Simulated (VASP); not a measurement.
# CsGeCl3 (R3m) in VASP: single point with PBE

Aim: the single point of CsGeCl3 with PBE.

All numbers are computed with VASP 6.6.1; they aren't measurements. Logs are shortened: lines on timing, memory, paths and dates and some standing lists are left out, and cuts for length are marked.

## (1) The structure

The structure is trigonal, space group R3m (No. 160). Conventional cell: a = 7.694 Å, b = 7.694 Å, c = 9.535 Å, α = 90.00°, β = 90.00°, γ = 120.00°. Cs (site symmetry 3m) is surrounded by 12 Cl at 3.86 to 3.90 Å. Ge (site symmetry 3m) is surrounded by 3 Cl at 2.37 Å. Cl (site symmetry m) has 1 Ge at 2.37 Å as nearest neighbours.

The cell comes from a database or a generator and needn't be the stable form of this composition.

## (2) Single point, PBE

INCAR

```
PREC = Accurate ; ENCUT = 520
EDIFF = 1E-6 ; ISMEAR = 0
SIGMA = 0.1 ; LREAL = F
LASPH = T ; NELM = 100
ALGO = Normal ; ISIF = 2
LWAVE = F ; LCHARG = T
GGA = PE ; LELF = T
LVHAR = T ; NBANDS = 30
```

KPOINTS

```
regular mesh
0
Gamma
  3 3 3
```

POSCAR

```
CsGeCl3
1.0
    3.8468163907      2.2209604787      3.1783005336
   -3.8468163907      2.2209604787      3.1783005336
    0.0000000000     -4.4419209574      3.1783005336
Cs Ge Cl
1 1 3
Direct
    0.9984033500      0.9984033500      0.9984033500
    0.5155331500      0.5155331500      0.5155331500
    0.4967126700      0.4967126700      0.9486381700
    0.4967126700      0.9486381700      0.4967126700
    0.9486381700      0.4967126700      0.4967126700
```

Potentials or basis: VASP PAW PBE potentials, release 64 (Cs_sv, Ge_d, Cl).

On the command line:

```sh
> cat potpaw_PBE.64/Cs_sv/POTCAR potpaw_PBE.64/Ge_d/POTCAR potpaw_PBE.64/Cl/POTCAR > POTCAR
> mpirun -np 1 vasp_std > vasp.out
```

OUTCAR:

```text
PREC = Accurate
   ENCUT = 520
   EDIFF = 1E-6
   ISMEAR = 0
   LREAL = F
   LASPH = T
   NELM = 100
   ISIF = 2
   GGA = PE

 ion  position               nearest neighbor table
   1  0.998  0.998  0.998-
   2  0.516  0.516  0.516-   4 2.37   5 2.37   3 2.37
   3  0.497  0.497  0.949-   2 2.37
   4  0.497  0.949  0.497-   2 2.37
   5  0.949  0.497  0.497-   2 2.37

  LATTYP: Found a trigonal (rhomboedric) cell.
 ALAT       =     5.4618912543
 COS(alpha) =     0.0079197291

  Lattice vectors:

 A1 = (   3.8468163907,   2.2209604787,   3.1783005336)
 A2 = (  -3.8468163907,   2.2209604787,   3.1783005336)
 A3 = (   0.0000000000,  -4.4419209574,   3.1783005336)

Analysis of symmetry for initial positions (statically):
=====================================================================
 Subroutine PRICEL returns:
 Original cell was already a primitive cell.

 Routine SETGRP: Setting up the symmetry group for a
 trigonal (rhombohedral) supercell.

 Subroutine GETGRP returns: Found  6 space group operations
 (whereof  6 operations were pure point group operations)
 out of a pool of 12 trial point group operations.

The static configuration has the point symmetry C_3v.

Analysis of symmetry for dynamics (positions and initial velocities):
=====================================================================
 Subroutine PRICEL returns:
 Original cell was already a primitive cell.

 Routine SETGRP: Setting up the symmetry group for a
 trigonal (rhombohedral) supercell.

 Subroutine GETGRP returns: Found  6 space group operations
 (whereof  6 operations were pure point group operations)
 out of a pool of 12 trial point group operations.

The dynamic configuration has the point symmetry C_3v.

 Subroutine INISYM returns: Found  6 space group operations
 (whereof  6 operations are pure point group operations),
 and found     1 'primitive' translations

----------------------------------------------------------------------------------------

                                     Primitive cell

  volume of cell :     162.9253

  direct lattice vectors                    reciprocal lattice vectors
     3.846816391  2.220960479  3.178300534     0.129977610  0.075042608  0.104877852
    -3.846816391  2.220960479  3.178300534    -0.129977610  0.075042608  0.104877852
     0.000000000 -4.441920957  3.178300534     0.000000000 -0.150085216  0.104877852

  length of vectors
     5.461891254  5.461891254  5.461891254     0.183098159  0.183098159  0.183098159

  position of ions in fractional coordinates (direct lattice)
     0.998403350  0.998403350  0.998403350
     0.515533150  0.515533150  0.515533150
     0.496712670  0.496712670  0.948638170
     0.496712670  0.948638170  0.496712670
     0.948638170  0.496712670  0.496712670

  ion indices of the primitive-cell ions
   primitive index   ion index
                 1           1
                 2           2
                 3           3
                 4           4
                 5           5

----------------------------------------------------------------------------------------

 KPOINTS: regular mesh

Automatic generation of k-mesh.
 Grid dimensions read from file:
 generate k-points for:    3    3    3

 Generating k-lattice:

  Cartesian coordinates                     Fractional coordinates (reciprocal lattice)
     0.043325870  0.025014203  0.034959284     0.333333333  0.000000000 -0.000000000
    -0.043325870  0.025014203  0.034959284     0.000000000  0.333333333 -0.000000000
     0.000000000 -0.050028405  0.034959284    -0.000000000 -0.000000000  0.333333333

  Length of vectors
     0.061032720  0.061032720  0.061032720

  Shift w.r.t. Gamma in fractional coordinates (k-lattice)
     0.000000000  0.000000000  0.000000000

 Subroutine IBZKPT returns following result:
 ===========================================

 Found      6 irreducible k-points:

 Following reciprocal coordinates:
            Coordinates               Weight
  0.000000  0.000000  0.000000      1.000000
  0.333333 -0.000000  0.000000      6.000000
  0.333333  0.333333  0.000000      6.000000
 -0.333333  0.333333  0.000000      6.000000
  0.333333  0.333333  0.333333      2.000000
 -0.333333  0.333333  0.333333      6.000000
   k-points           NKPTS =      6   k-points in BZ     NKDIM =      6   number of bands    NBANDS=     30
   number of dos      NEDOS =    301   number of ions     NIONS =      5
   total plane-waves  NPLWV =  74088
   dimension x,y,z NGX =    42 NGY =   42 NGZ =   42
   dimension x,y,z NGXF=    84 NGYF=   84 NGZF=   84
   ions per type =               1   1   3
   NGX,Y,Z   is equivalent  to a cutoff of  12.78, 12.78, 12.78 a.u.
   NGXF,Y,Z  is equivalent  to a cutoff of  25.57, 25.57, 25.57 a.u.
 SYSTEM =  unknown system
   PREC   = accura    normal or accurate (medium, high low for compatibility)
   ISTART =      0    job   : 0-new  1-cont  2-samecut
   ICHARG =      2    charge: 1-file 2-atom 10-const
   ISPIN  =      1    spin polarized calculation?
   LNONCOLLINEAR =      F non collinear calculations
   LSORBIT =      F    spin-orbit coupling
   LASPH  =      T    aspherical Exc in radial PAW
   ENCUT  =  520.0 eV  38.22 Ry    6.18 a.u.  10.16 10.16 10.16*2*pi/ulx,y,z
   NELM   =    100;   NELMIN=  2; NELMDL= -5     # of ELM steps
   EDIFF  = 0.1E-05   stopping-criterion for ELM
   LREAL  =      F    real-space projection
   EDIFFG = 0.1E-04   stopping-criterion for IOM
   NSW    =      0    number of steps for IOM
   IBRION =     -1    ionic relax: 0-MD 1-quasi-New 2-CG
   NFREE  =      0    steps in history (QN), initial steepest desc. (CG)
   ISIF   =      2    stress and relaxation
   ISYM   =      2    0-nonsym 1-usesym 2-fastsym
   POTIM  = 0.5000    time-step for ionic-motion
   TEBEG  =    0.0;   TEEND  =   0.0 temperature during run
   PSTRESS=    0.0 pullay stress
   NELECT =      44.0000    total number of electrons
   NUPDOWN=      -1.0000    fix difference up-down
   EMIN   =  10.00;   EMAX   =-10.00  energy-range for DOS
   EFERMI =   0.00;   METHOD = LEGACY
   ISMEAR =     0;   SIGMA  =   0.10  broadening in eV -4-tet -1-fermi 0-gaus
   EFERMI_NEDOS =   21; number of points for ismear=-14 and -15
   IALGO  =     38    algorithm
   IMIX   =      4    mixing-type and parameters
     AMIX     =   0.40;   BMIX     =  1.00
     AMIX_MAG =   1.60;   BMIX_MAG =  1.00
  volume/ion in A,a.u.               =      32.59       219.89
  Fermi-wavevector in a.u.,A,eV,Ry     =   1.058188  1.999686 15.235289  1.119762
  Thomas-Fermi vector in A             =   2.193488
   LORBIT       =      0    0 simple, 1 ext, 2 COOP (PROOUT), +10 PAW based schemes
   GGA     = PE    functional components
   LHFCALC =     F    Hartree Fock is set to
   AEXX    =    0.0000 exact exchange contribution
   IVDW    =     0    specifies the selected vdW correction
   LEPSILON=     F    determine dielectric tensor
   LRPA    =     F    only Hartree local field effects (RPA)
 non-spin polarized calculation
 Gauss-broadening in eV      SIGMA  =   0.10
  energy-cutoff  :      520.00
  volume of cell :      162.93
 maximum number of plane-waves:      4416
 NGX is ok and might be reduce to    42
   NGX = 21   NGY = 21   NGZ = 21

 number of electron      43.9999989 magnetization

 Free energy of the ion-electron system (eV)
  ---------------------------------------------------
  ext. energy  EPLUGINS =         0.00000000
  ---------------------------------------------------
  free energy    TOTEN  =       -17.71536617 eV

  energy without entropy =      -17.71536617  energy(sigma->0) =      -17.71536617

 E-fermi :   1.0381     XC(G=0):  -7.9162

 val. band max:        0.5549415868   @ k =  -0.3333   0.3333   0.3333
 cond. band min:       4.4426422045   @ k =  -0.3333   0.3333   0.3333
 fundamental gap:      3.8877006177
 Fermi energy:         1.0380804522

 k-point     1 :       0.0000    0.0000    0.0000
  band No.  band energies     occupation
      1     -23.0902      2.00000
      2     -23.0902      2.00000
      3     -23.0526      2.00000
      4     -23.0526      2.00000
      5     -23.0306      2.00000
      6     -19.7580      2.00000
[... 22 lines left out ...]
     29       7.4043      0.00000
     30       7.4107      0.00000

 k-point     2 :       0.3333   -0.0000    0.0000
  band No.  band energies     occupation
      1     -23.0902      2.00000
      2     -23.0895      2.00000
      3     -23.0526      2.00000
      4     -23.0523      2.00000
      5     -23.0306      2.00000
      6     -19.7554      2.00000
[... 22 lines left out ...]
     29       7.0953      0.00000
     30       7.8937      0.00000

 k-point     3 :       0.3333    0.3333    0.0000
  band No.  band energies     occupation
      1     -23.0898      2.00000
      2     -23.0891      2.00000
      3     -23.0525      2.00000
      4     -23.0522      2.00000
      5     -23.0306      2.00000
      6     -19.7531      2.00000
[... 22 lines left out ...]
     29       7.7010      0.00000
     30       7.7846      0.00000

 k-point     4 :      -0.3333    0.3333    0.0000
  band No.  band energies     occupation
      1     -23.0898      2.00000
      2     -23.0891      2.00000
      3     -23.0525      2.00000
      4     -23.0522      2.00000
      5     -23.0307      2.00000
      6     -19.7531      2.00000
[... 22 lines left out ...]
     29       7.5761      0.00000
     30       7.8123      0.00000

 k-point     5 :       0.3333    0.3333    0.3333
  band No.  band energies     occupation
      1     -23.0891      2.00000
      2     -23.0891      2.00000
      3     -23.0522      2.00000
      4     -23.0522      2.00000
      5     -23.0307      2.00000
      6     -19.7511      2.00000
[... 22 lines left out ...]
     29       7.8712      0.00000
     30       7.9752      0.00000

 k-point     6 :      -0.3333    0.3333    0.3333
  band No.  band energies     occupation
      1     -23.0891      2.00000
      2     -23.0891      2.00000
      3     -23.0522      2.00000
      4     -23.0522      2.00000
      5     -23.0307      2.00000
      6     -19.7511      2.00000
[... 22 lines left out ...]
     29       7.7814      0.00000
     30       8.0339      0.00000

------------------------ aborting loop because EDIFF is reached ----------------------------------------

  FORCE on cell =-STRESS in cart. coord.  units (eV):
  Direction    XX          YY          ZZ          XY          YZ          ZX
  --------------------------------------------------------------------------------------
  -------------------------------------------------------------------------------------
  Total        0.8940662      0.8940662      0.7277406      0.0000000     -0.0000000      0.0000000
  in kB        8.7920826      8.7920826      7.1564668      0.0000000     -0.0000000      0.0000000
  external PRESSURE =       8.2468773 kB  Pullay stress =       0.0000000 kB

 VOLUME and BASIS-vectors are now :
 -----------------------------------------------------------------------------
  energy-cutoff  :      520.00
  volume of cell :      162.93
      direct lattice vectors                 reciprocal lattice vectors
     3.846816391  2.220960479  3.178300534     0.129977610  0.075042608  0.104877852
    -3.846816391  2.220960479  3.178300534    -0.129977610  0.075042608  0.104877852
     0.000000000 -4.441920957  3.178300534     0.000000000 -0.150085216  0.104877852

 POSITION                                       TOTAL-FORCE (eV/Angst)
 -----------------------------------------------------------------------------------
      0.00000      0.00000      9.51968         0.000000     -0.000000      0.009318
      0.00000      0.00000      4.91556         0.000000     -0.000000     -0.412036
      0.00000     -2.00742      6.17246         0.000000     -0.271016      0.134239
     -1.73847      1.00371      6.17246        -0.234707      0.135508      0.134239
      1.73847      1.00371      6.17246         0.234707      0.135508      0.134239
 -----------------------------------------------------------------------------------
    total drift:                               -0.000000     -0.000014     -0.002808

  FREE ENERGIE OF THE ION-ELECTRON SYSTEM (eV)
  ---------------------------------------------------
  free  energy   TOTEN  =       -17.7153661673 eV

  energy  without entropy=      -17.7153661673  energy(sigma->0) =      -17.71536617
```

Wall time 34 s (1 thread of AMD EPYC 7R13 (Zen 3), shared host); peak memory 0.23 GiB.

What came out:

| Property | Result |
| --- | --- |
| Free energy | -17.7154 eV |
| Pressure | 0.8 GPa |
| Largest force | 0.412 eV/Å |
| Band gap on the k mesh | 3.89 eV, direct |

Forces on the atoms (eV/Å):
```
Cs   0.000  0.000  0.009
Ge   0.000  0.000 -0.412
Cl   0.000 -0.271  0.134
Cl  -0.235  0.136  0.134
Cl   0.235  0.136  0.134
```

Stress tensor (GPa, compression positive):
```
0.88 0.00 0.00
0.00 0.88 0.00
0.00 0.00 0.72
```

Levels at points of the mesh, in eV from the valence-band top:
| k point | band 19 | band 20 | band 21 | band 22 | band 23 | band 24 | band 25 | band 26 |
| --- | --- | --- | --- | --- | --- | --- | --- | --- |
| (0.00, 0.00, 0.00) | -1.74 | -1.65 | -1.65 | -1.43 | 4.51 | 5.27 | 5.27 | 5.91 |

Caveat: spin-orbit coupling is left out, which moves the levels of the heavy elements; an odd mesh through Γ misses points on the zone boundary, where band edges often lie.
